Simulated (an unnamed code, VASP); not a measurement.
# Cross-check of BAs between VASP and the unnamed code, part 3 of 3

One calculation is typed for both programs; each brings its own data sets. How far apart do they land? The cell is taken from a series of runs on this material, whose earlier steps may have relaxed, scaled, displaced or heated it; both programs get it as it stands.

VASP 6.6.1 and the unnamed code.

So far: The structure; VASP: zone-centre phonons, LDA.

### 3. The unnamed code: zone-centre phonons, LDA

Level of this step: the unnamed code beside VASP: Kohn-Sham DFT, plane waves, LDA (unnamed code).

The unnamed code runs on its default PAW (the set named soft_2) files.

The same cell, functional (in two slightly different forms) and mesh now go to the unnamed code, which takes its cutoff from its data sets.

File input.yaml:

```yaml
crystal:
  lattice:
    - [3.3406242372, 3.0e-10, 0.0]
    - [-1.6703121188, 2.8930654537, 0.0]
    - [0.0, 0.0, 5.531452356]
  atoms:
    - { symbol: B, position: [0.3333333333, 0.6666666667, 0.3745830888] }
    - { symbol: B, position: [0.6666666667, 0.3333333333, 0.8745830888] }
    - { symbol: As, position: [0.3333333333, 0.6666666667, 0.0004159112] }
    - { symbol: As, position: [0.6666666667, 0.3333333333, 0.5004159112] }
kpoints:
  mp_grid: { grid: [9, 9, 4] }
hamiltonian:
  xc: lda
scf:
  occupations: { method: fixed }
output:
  eigenvalues: true
phonons:
  method: dfpt
  dielectric: true
  rigid_motions: translations
```

The run is started by

```sh
> dft run input.yaml --threads 4 --pin off --max-ram 9216MiB --backend cpu --events-out ev --progress --plain --runs-dir out
```

Numbers of over 12 decimals in the logs are rounded to 6 here.

Output:

```text
Engine: dft, aarch64-unknown-linux-gnu
Pseudopotentials: kind: paw
Pseudopotential: B, paw, valence charge 3, recommended cutoff 420 eV (normal), B.paw
Pseudopotential: As, paw, valence charge 15, recommended cutoff 420 eV (normal), As.paw
Functional definition: SPW92
  exchange = slater_x
  correlation = pw_c
Crystal: 4 atoms, lattice volume = 53.460 Å³
Basis set: ecut = 420 eV, 1051 PW (Γ), exchange–correlation on 48×48×80 points (8 copies of the dense FFT grid, shifted against one another)
Bands: 22, of which v1, the nominal top of the filled ones, is band 18 counted from 1 (17 counted from 0)
Symmetry: 12 space group operations
k-points: 95 of 324 (irreducible under 2 space group operations, time reversal used)
Non-local potential: B, projectors of the file, l = 0: 2, l = 1: 2, l = 2: 1
Non-local potential: As, projectors of the file, l = 0: 2, l = 1: 2, l = 2: 3, l = 3: 1
PAW form: soft (Blöchl's): semilocal exchange-correlation on the pseudo side does not see the compensation charge
PAW frozen core: B, regenerated for the run's functional, and the local potential with it (the file was generated under x = pbe(κ = 0.804, μ = 0.219515), c = pbe(β = 0.066725))
PAW frozen core: As, regenerated for the run's functional, and the local potential with it (the file was generated under x = pbe(κ = 0.804, μ = 0.219515), c = pbe(β = 0.066725))
PAW one-centre angular grid: B, 110 points (default); XC on 64 Gauss nodes
PAW one-centre angular grid: As, 590 points (default); XC on 64 Gauss nodes
Initial density: superposition of atomic densities (neutral atoms: chi_scale 0, normalization atom), corrected by the library's trained network
Initial wavefunctions: pseudopotential atomic-orbital guess
Functional: x = slater, c = lda
SCF iter   1: F=—  HF=-9847.032584 eV  |F-HF|=—  |Δ(HF+E_count)|=         —  Δρ=6.59e-3  dr2=2.15e-2  ethr=1.77e-3  ⟨swp⟩=4.4  Hψ=8229  notcnv=0  defer=148
preconditioner: auto → Resta (q_TF=auto, 2.554 Å⁻¹)  ε∞=4.7  [insulator: Δε(μ)=1.096 eV  Ē_g=10.556 eV  n_scr=22 (ndim 8)  ℏωp=20.3 eV  f_vac=0.003  ε∞_Penn≈4.7]
SCF iter   2: F=—  HF=-9847.025827 eV  |F-HF|=—  |Δ(HF+E_count)|=   6.76e-3  Δρ=2.78e-3  dr2=3.05e-3  ethr=5.98e-5  ⟨swp⟩=2.0  Hψ=3044  notcnv=0  defer=186
SCF iter   3: F=—  HF=-9847.024810 eV  |F-HF|=—  |Δ(HF+E_count)|=   1.02e-3  Δρ=6.06e-4  dr2=1.46e-4  ethr=8.47e-6  ⟨swp⟩=3.0  Hψ=3997  notcnv=0  defer=186
SCF iter   4: F=—  HF=-9847.024770 eV  |F-HF|=—  |Δ(HF+E_count)|=   3.96e-5  Δρ=1.41e-4  dr2=7.74e-6  ethr=4.06e-7  ⟨swp⟩=2.0  Hψ=3994  notcnv=0  defer=186
SCF iter   5: F=—  HF=-9847.024760 eV  |F-HF|=—  |Δ(HF+E_count)|=   1.05e-5  Δρ=4.51e-5  dr2=8.40e-7  ethr=2.15e-8  ⟨swp⟩=2.0  Hψ=3800  notcnv=0
SCF iter   6: F=—  HF=-9847.024760 eV  |F-HF|=—  |Δ(HF+E_count)|=   3.57e-7  Δρ=8.95e-6  dr2=5.77e-8  ethr=2.33e-9  ⟨swp⟩=2.8  Hψ=3650  notcnv=0
SCF iter   7: F=—  HF=-9847.024760 eV  |F-HF|=—  |Δ(HF+E_count)|=   2.04e-8  Δρ=1.28e-6  dr2=1.17e-9  ethr=1.60e-10  ⟨swp⟩=2.0  Hψ=3789  notcnv=0
SCF iter   8: F=-9847.024760 eV  HF=-9847.024760 eV  |F-HF|=1.82e-11  |Δ(HF+E_count)|=  5.09e-11  Δρ=1.75e-7  dr2=1.92e-11  ethr=1.00e-12  ⟨swp⟩=7.0  Hψ=11435  notcnv=0
SCF 1 converged in 8 iterations: F = -9847.024760 eV  dr2 = 1.92e-11
  greatest PAW one-centre occupation: 0.999 electrons in one spin orbital (limit 2), on the As atom at site 3 (counted from 0), in its partial waves of l = 2
NSCF: frozen V_eff on 4 k-points
DFPT response loops at Γ: preconditioner auto → Resta (q_TF=auto, 2.554 Å⁻¹)  ε∞=7.4 (no band partly filled); β = 1.00, the filter's whole step (`scf.mixing.beta` (0.50) is not read by the response loops at its default; to damp them type it under 1.00, their step now; it binds the ground state too); Broyden in place of MSR1
── the response to a field inside a basis, on 12×12×6 k-points: an SCF that follows is theirs, and a resumed run solves both again ──
Bands: 19, of which v1, the nominal top of the filled ones, is band 18 counted from 1 (17 counted from 0)
k-points: 126 of 864 (irreducible under 4 space group operations, time reversal used)
Initial density: handed on by an earlier stage of this run
Initial wavefunctions: pseudopotential atomic-orbital guess (no wavefunctions were taken with the density)
Eigensolver: Dense (126 Hₖ)
SCF iter   1: F=—  HF=-9847.020132 eV  |F-HF|=—  |Δ(HF+E_count)|=         —  Δρ=1.27e-4  dr2=2.59e-6  ethr=1.00e-1
preconditioner: auto → Resta (q_TF=auto, 2.554 Å⁻¹)  ε∞=6.0  [insulator: Δε(μ)=1.229 eV  Ē_g=9.111 eV  n_scr=22 (ndim 8)  ℏωp=20.3 eV  f_vac=0.003  ε∞_Penn≈6.0]
SCF iter   2: F=—  HF=-9847.020129 eV  |F-HF|=—  |Δ(HF+E_count)|=   2.21e-6  Δρ=8.23e-5  dr2=1.50e-6  ethr=7.19e-9
SCF iter   3: F=—  HF=-9847.020129 eV  |F-HF|=—  |Δ(HF+E_count)|=   2.16e-8  Δρ=3.30e-5  dr2=2.34e-7  ethr=4.18e-9
SCF iter   4: F=-9847.020129 eV  HF=-9847.020129 eV  |F-HF|=2.47e-10  |Δ(HF+E_count)|=   8.96e-8  Δρ=4.18e-6  dr2=5.88e-9  ethr=6.50e-10
SCF 1 converged in 4 iterations: F = -9847.020129 eV  dr2 = 5.88e-9
  greatest PAW one-centre occupation: 0.999 electrons in one spin orbital (limit 2), on the As atom at site 2 (counted from 0), in its partial waves of l = 2
DFPT response loops at Γ: preconditioner auto → Resta (q_TF=auto, 2.554 Å⁻¹)  ε∞=7.0 (no band partly filled); β = 1.00, the filter's whole step (`scf.mixing.beta` (0.50) is not read by the response loops at its default; to damp them type it under 1.00, their step now; it binds the ground state too); Broyden in place of MSR1
WARN: field response: ε∞ stands inside a basis, on 12×12×6 points; the force constants stand on the 9×9×4 k-mesh, whose period is 8.94 times the interband length at k = (0.0000, 0.0000, 0.0000), direct gap 2.257 eV, under 14: take them and everything formed from them as unconverged, and compare with a denser kpoints.mp_grid
SCF converged after 8 iterations
Free energy (F): -9847.024760 eV
Harris-Foulkes:  -9847.024760 eV  (|F-HF|=1.82e-11)
Internal energy: -9847.024760 eV  (E = F + TS)
E sigma→0 (E₀):  -9847.024760 eV
Fermi energy:    11.386860 eV
--- Per-component energies (eV) ---
  E_band       = -423.282873
  E_kinetic    = 306.961014
  E_local      = -3375.981844  (includes V_loc(G=0)·N_el)
  E_nonlocal   = -1303.909672
  E_hartree    = 1871.970575
  E_xc         = -222.769531
  E_vxc        = -236.624046  (∫ρ·V_xc dr)
  E_paw        = -3655.720695  (= ΣΔE_a)
  E_vpaw       = 442.330296  (= ΣTr[D̂ρ^β])
  E_aug_tail   = 0.000014  (compensation charges beyond the density's cutoff)
  E_ewald      = -3471.816750
  E_core_change = 4.242129  (= ΣΔE_core)
  E_smearing   = -0.000000  (= −TS)
  E_closure    = 0.000000  (closes the sum)
  Σ components = -9847.024760   (vs F -9847.024760, Δ=0.00e0)
--- Band table (eV; the first three rows and the last of 95) ---
  k-point 0: bands = [... 14 lower, 9.2689, 11.0015, 11.3869, 11.3869, 13.6434, 14.1125, 14.1125, 14.4741]
  k-point 1: bands = [... 14 lower, 9.4874, 9.4874, 10.9130, 10.9130, 13.8200, 14.5908, 14.5908, 14.8303]
  k-point 2: bands = [... 14 lower, 10.0974, 10.0974, 10.0974, 10.0974, 14.3107, 14.3107, 15.5631, 15.5631]
  k-point 94: bands = [... 14 lower, 6.5202, 6.5202, 8.0069, 8.0069, 14.5255, 14.5255, 16.6726, 16.6726]
--- Phonons (Γ-DFPT): 4 representative perturbations + reference, on 95 of 324 k-points (Σ response iterations 12) ---
  k mesh reduced under 2 symmetry operations, with k and −k counted as one. Each operation leaves every solved perturbation unchanged. A smaller set is not considered because the run solves the response to a homogeneous field
  ASR residual: 2.913e-5 → 0.000e0 eV/Å²; symmetrization residual: 8.844e-6 eV/Å²
  ASR residual per site (eV/Å²): 1.11e-5 1.11e-5 2.91e-5 2.91e-5
  Γ frequencies (cm⁻¹): 0.00 0.00 0.00 133.70 133.70 310.99 665.09 665.09 685.46 692.12 692.12 705.21
  ε∞ (high-frequency dielectric tensor):
        9.345114    -0.000000    -0.000000
       -0.000000     9.345114     0.000000
       -0.000000     0.000000     9.953863
  ε⁰ (static dielectric tensor: ions relaxed, cell fixed):
        9.459911    -0.000000    -0.000000
       -0.000000     9.459911     0.000000
       -0.000000     0.000000    10.074072
  ε⁰ − ε∞ (ionic part):
        0.114797     0.000000     0.000000
        0.000000     0.114797     0.000000
        0.000000     0.000000     0.120209
  softest optical mode at Γ: 133.70 cm⁻¹; the repairs (sum rule, projections) moved no ω² at Γ by more than (1.72 cm⁻¹)²
  Born effective charges Z* (e; rows j = field, columns β = displacement):
    site 0:
        -0.53123   -0.00000    0.00000
        -0.00000   -0.53123   -0.00000
        -0.00000    0.00000   -0.53837
    site 1:
        -0.53123   -0.00000    0.00000
        -0.00000   -0.53123   -0.00000
         0.00000   -0.00000   -0.53837
    site 2:
         0.53123    0.00000   -0.00000
         0.00000    0.53123    0.00000
         0.00000   -0.00000    0.53837
    site 3:
         0.53123    0.00000   -0.00000
         0.00000    0.53123    0.00000
        -0.00000    0.00000    0.53837
  Z* charge neutrality: 4.388e-3 e pre-enforcement
  solved inside a basis spanned on kpoints, on 12×12×6 k-points, its susceptibility summed on 14×14×8: ε∞ is read to err by 3.2e-2, Z* by 1.7e-2 e (field_mesh: kpoints solves on kpoints); Z* is corrected for what the basis lacks
  optical modes at Γ without the LO–TO term, one row a degenerate level:
      ω (cm⁻¹)  modes    IR ((D/Å)²/amu)
        133.70      2             0.0000
        310.99      1             0.0000
        665.09      2             0.0000
[...]
optical modes at Γ + LO–TO along q̂ = [1.0000, 0.0000, 0.0000]:
      ω (cm⁻¹)  modes    IR ((D/Å)²/amu)
[...]
optical modes at Γ + LO–TO along q̂ = [0.0000, 1.0000, 0.0000]:
      ω (cm⁻¹)  modes    IR ((D/Å)²/amu)
[...]
696.36      1             1.3783
        705.21      1             0.0000
  optical modes at Γ + LO–TO along q̂ = [0.0000, 0.0000, 1.0000]:
      ω (cm⁻¹)  modes    IR ((D/Å)²/amu)
        133.70      2             0.0000
        310.99      1             0.0000
        665.09      2             0.0000
        689.58      1             1.4157
        692.12      2             2.7567
        705.21      1             0.0000
```

The job ended after 39 s (4 threads of Arm Neoverse V2, shared host; peak memory 0.92 GiB).

The column dr2 measures how far the density is from self-consistency, as an energy; F and HF (Harris–Foulkes) agree once it is small.

### 4. Side by side

Known differences besides the potentials themselves: the two LDA forms differ slightly; fixed occupations in the unnamed code, narrow Gaussian smearing in VASP; VASP's response is taken on the typed mesh, the unnamed code refines its own for the field response alone; the data sets hold 36 valence electrons in the unnamed code (on its default PAW (the set named soft_2) files) and 16 in VASP; the cutoff is 420 eV in the unnamed code and 500 eV in VASP; VASP's log shows a relativistic correction to its local exchange, the unnamed code's none. Total energies have different zeros and are not compared.

Compared:

| quantity | unnamed code | VASP | difference |
| --- | --- | --- | --- |
| ε∞ xx | 9.35 | 9.50 | -1.68 % |
| ε∞ yy | 9.35 | 9.50 | -1.68 % |
| ε∞ zz | 9.95 | 9.82 | +1.41 % |
| Born charge of B1 (mean of the diagonal) (e) | -0.53 | -0.57 | +0.04 |
| Born charge of As3 (mean of the diagonal) (e) | 0.53 | 0.57 | -0.04 |
| optical mode 1 to 2 (cm⁻¹) | 133.7 | 132.9 | +0.63 % |
| optical mode 3 (cm⁻¹) | 311.0 | 314.9 | -1.24 % |
| optical mode 4 to 5 (cm⁻¹) | 665.1 | 670.4 | -0.79 % |
| optical mode 6 (cm⁻¹) | 685.5 | 690.0 | -0.65 % |
| optical mode 7 to 8 (cm⁻¹) | 692.1 | 697.9 | -0.83 % |
| optical mode 9 (cm⁻¹) | 705.2 | 710.1 | -0.69 % |

Modes are paired by rising frequency, not by their patterns, so a pair may set unlike modes beside each other; they are those without the splitting of longitudinal modes.

### 5. What came out

| Property | Result |
| --- | --- |
| r.m.s. difference of the optical zone-centre modes, each program's sorted by frequency (zone-centre phonons, LDA) | 4.5 cm⁻¹ |
| difference in ε∞ xx (zone-centre phonons, LDA) | -1.7 % |

In words: The r.m.s. difference of the optical zone-centre modes, each program's sorted by frequency is 4.5 cm⁻¹ (zone-centre phonons, LDA). The data sets hold unlike numbers of valence electrons (36 in the unnamed code and 16 in VASP), so part of the differences may come from the potentials. Among the rows given in per cent, the largest difference of the zone-centre phonons, LDA pair is in ε∞ xx, -1.7 %. Such differences can come from data sets, numerical settings and the points named under the comparisons, not from the functional's error against experiment.

[Lines on the potential files, build, host, timing and source positions are cut from VASP's logs without a mark.]

[Logs are printed without paths, hosts, clocks, repeated set-up lines and the standing remarks that a program may print on its own settings, such as how far it seeks lower states.]

[Hosts, paths, dates, database ids (printed as entryN), source tags and the programs' standing remarks are cut or masked in the printed files.]

[VASP runs that did not converge can be left out without a line of their own.]
